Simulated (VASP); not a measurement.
# Ti3Ga (I4/mmm) in VASP: a series of runs, part 2 of 2

VASP 6.6.1.

## 4. Single point, BLYP

INCAR

```
SYSTEM = Ti3Ga
AGGAC = 1.0 ; AGGAX = 1.0
ALDAC = 0.0 ; ALDAX = 1.0
ALGO = Normal ; EDIFF = 1E-6
ENCUT = 520 ; GGA = B5
ISIF = 2 ; ISMEAR = 1
LASPH = .True. ; LCHARG = .False.
LREAL = .False. ; LWAVE = .False.
NBANDS = 32 ; NELM = 60
PREC = Accurate ; SIGMA = 0.15
```

KPOINTS

```
k-points
0
Gamma
  8 8 8
  0 0 0
```

POSCAR

```
Ti3Ga
1.0
   -1.9519900000      1.9519900000      4.2636500000
    1.9519900000     -1.9519900000      4.2636500000
    1.9519900000      1.9519900000     -4.2636500000
Ti Ga
3 1
Direct
    0.7500000000      0.2500000000      0.5000000000
    0.2500000000      0.7500000000      0.5000000000
    0.5000000000      0.5000000000      0.0000000000
    0.0000000000      0.0000000000      0.0000000000
```

Potentials or basis: VASP PAW PBE potentials, release 64 (Ti_sv, Ga_d).

Command:

```
$ cat potpaw_PBE.64/Ti_sv/POTCAR potpaw_PBE.64/Ga_d/POTCAR > POTCAR
$ mpirun -np 1 vasp_std > vasp.out
```

OUTCAR:

```text
SYSTEM = Ti3Ga
   EDIFF = 1E-6
   ENCUT = 520
   GGA = B5
   ISIF = 2
   ISMEAR = 1
   LASPH = .True.
   LREAL = .False.
   NELM = 60
   PREC = Accurate

 ion  position               nearest neighbor table
   1  0.750  0.250  0.500-   2 2.76   2 2.76   2 2.76   2 2.76   4 2.89   3 2.89   4 2.89   4 2.89
                             3 2.89   3 2.89   4 2.89   3 2.89
   2  0.250  0.750  0.500-   1 2.76   1 2.76   1 2.76   1 2.76   4 2.89   3 2.89   4 2.89   3 2.89
                             4 2.89   4 2.89   3 2.89   3 2.89
   3  0.500  0.500  0.000-   4 2.76   4 2.76   4 2.76   4 2.76   2 2.89   1 2.89   2 2.89   1 2.89
                             2 2.89   2 2.89   1 2.89   1 2.89
   4  0.000  0.000  0.000-   3 2.76   3 2.76   3 2.76   3 2.76   2 2.89   1 2.89   2 2.89   2 2.89
                             1 2.89   1 2.89   2 2.89   1 2.89

  LATTYP: Found a body centered tetragonal cell.
 ALAT       =     3.9039800000
 C/A-ratio  =     2.1842581161

  Lattice vectors:

 A1 = (  -1.9519900000,   1.9519900000,   4.2636500000)
 A2 = (   1.9519900000,  -1.9519900000,   4.2636500000)
 A3 = (   1.9519900000,   1.9519900000,  -4.2636500000)

Analysis of symmetry for initial positions (statically):
=====================================================================
 Subroutine PRICEL returns:
 Original cell was already a primitive cell.

 Routine SETGRP: Setting up the symmetry group for a
 body centered tetragonal supercell.

 Subroutine GETGRP returns: Found 16 space group operations
 (whereof 16 operations were pure point group operations)
 out of a pool of 16 trial point group operations.

The static configuration has the point symmetry D_4h.

Analysis of symmetry for dynamics (positions and initial velocities):
=====================================================================
 Subroutine PRICEL returns:
 Original cell was already a primitive cell.

 Routine SETGRP: Setting up the symmetry group for a
 body centered tetragonal supercell.

 Subroutine GETGRP returns: Found 16 space group operations
 (whereof 16 operations were pure point group operations)
[... 122 lines left out ...]
   EFERMI_NEDOS =   21; number of points for ismear=-14 and -15
   IALGO  =     38    algorithm
   IMIX   =      4    mixing-type and parameters
     AMIX     =   0.40;   BMIX     =  1.00
     AMIX_MAG =   1.60;   BMIX_MAG =  1.00
  volume/ion in A,a.u.               =      16.25       109.63
  Fermi-wavevector in a.u.,A,eV,Ry     =   1.490074  2.815832 30.209311  2.220322
  Thomas-Fermi vector in A             =   2.602902
   LORBIT       =      0    0 simple, 1 ext, 2 COOP (PROOUT), +10 PAW based schemes
   GGA     = B5    functional components
   LHFCALC =     F    Hartree Fock is set to
   AEXX    =    0.0000 exact exchange contribution
   IVDW    =     0    specifies the selected vdW correction
   LEPSILON=     F    determine dielectric tensor
   LRPA    =     F    only Hartree local field effects (RPA)
 non-spin polarized calculation
 Methfessel and Paxton  Order N= 1 SIGMA  =   0.15
  energy-cutoff  :      520.00
  volume of cell :       64.98
 maximum number of plane-waves:      1771
 NGX is ok and might be reduce to    40
   NGX = 19   NGY = 19   NGZ = 19

 number of electron      49.0000008 magnetization

 Free energy of the ion-electron system (eV)
  ---------------------------------------------------
  ext. energy  EPLUGINS =         0.00000000
  ---------------------------------------------------
  free energy    TOTEN  =       -23.48074041 eV

  energy without entropy =      -23.48241672  energy(sigma->0) =      -23.48129918

 E-fermi :   8.7986     XC(G=0): -11.2664

 val. band max:        8.7932130201   @ k =   0.5000   0.5000   0.1250
 cond. band min:       8.8186651314   @ k =  -0.3750   0.5000   0.1250
 fundamental gap:      0.0254521113
 Fermi energy:         8.7985663877

 k-point     1 :       0.0000    0.0000    0.0000
  band No.  band energies     occupation
      1     -47.6900      2.00000
      2     -47.5540      2.00000
      3     -47.4475      2.00000
      4     -24.3030      2.00000
      5     -24.1680      2.00000
      6     -24.1680      2.00000
[... 829 lines left out ...]
     31      11.0716     -0.00000
     32      11.3390     -0.00000

 [... further k-points ...]
[... 5 lines left out ...]
  --------------------------------------------------------------------------------------
  -------------------------------------------------------------------------------------
  Total        2.0063975      2.0063975      1.9039378      0.0000000      0.0000000      0.0000000
  in kB       49.4687393     49.4687393     46.9425433      0.0000000      0.0000000      0.0000000
  external PRESSURE =      48.6266740 kB  Pullay stress =       0.0000000 kB

 VOLUME and BASIS-vectors are now :
 -----------------------------------------------------------------------------
  energy-cutoff  :      520.00
  volume of cell :       64.98
      direct lattice vectors                 reciprocal lattice vectors
    -1.951990000  1.951990000  4.263650000     0.000000000  0.256148853  0.117270414
     1.951990000 -1.951990000  4.263650000     0.256148853  0.000000000  0.117270414
     1.951990000  1.951990000 -4.263650000     0.256148853  0.256148853  0.000000000

 POSITION                                       TOTAL-FORCE (eV/Angst)
 -----------------------------------------------------------------------------------
      0.00000      1.95199      2.13183         0.000000     -0.000000     -0.000000
      1.95199      0.00000      2.13183        -0.000000      0.000000      0.000000
      0.00000      0.00000      4.26365         0.000000     -0.000000     -0.000000
      0.00000      0.00000      0.00000         0.000000     -0.000000     -0.000000
 -----------------------------------------------------------------------------------
    total drift:                               -0.000000     -0.000000      0.000000

  FREE ENERGIE OF THE ION-ELECTRON SYSTEM (eV)
  ---------------------------------------------------
  free  energy   TOTEN  =       -23.4807404132 eV

  energy  without entropy=      -23.4824167247  energy(sigma->0) =      -23.48129918
```

stdout:

```text
POSCAR found type information on POSCAR TiGa
 POSCAR found :  2 types and       4 ions
 scaLAPACK will be used
 -----------------------------------------------------------------------------
|                                                                             |
|                                                                             |
|     You enforced a specific xc type in the INCAR file but a different       |
|     I HOPE YOU KNOW WHAT YOU ARE DOING!                                     |
|                                                                             |
 -----------------------------------------------------------------------------

 LDA part: xc-table for (Slater(with rela. corr.)+VWN5), standard interpolation
 POSCAR, INCAR and KPOINTS ok, starting setup
 FFT: planning ... GRIDC
 FFT: planning ... GRID_SOFT
 FFT: planning ... GRID
 WAVECAR not read
 entering main loop
```

Wall time 6 min (1 thread of Oxide Virtual Turin-like, shared host); peak memory 0.26 GiB.

Results:

```
Free energy            : -23.4807 eV
Pressure               : 4.9 GPa
Band gap on the k mesh : zero (an odd number of electrons rules out a gap without spin polarisation)
```

Stress tensor (GPa, compression positive):
```
4.95 0.00 0.00
0.00 4.95 0.00
0.00 0.00 4.69
```

Caveat: the cell stands under pressure; the PAW data sets were made with another functional, which shifts forces and pressure a little.

## 5. Summary

```tsv
level	potentials or basis	gap on the mesh (eV)	pressure (GPa)
PBEsol	VASP PAW PBE potentials, release 64 (Ti_sv, Ga_d)	none	-3.7
LDA	VASP PAW LDA potentials, release 64 (Ti_sv, Ga_d)	none	-7.8
BLYP	VASP PAW PBE potentials, release 64 (Ti_sv, Ga_d)	none	4.9
```

Alike in all rows: task single point; no spin polarisation; cell as given; k mesh 8 × 8 × 8; cutoff (eV) 520; smearing methfessel-paxton 0.15 eV.

Caveats: the cell stands under tension (at least some runs); the PAW data sets were made with another functional, which shifts forces and pressure a little (at least some runs); the cell stands under pressure (at least some runs).

Absolute energies hang on the potentials; compare differences alone.

The gap in the log of VASP goes by the Fermi energy; the results here count the filled bands.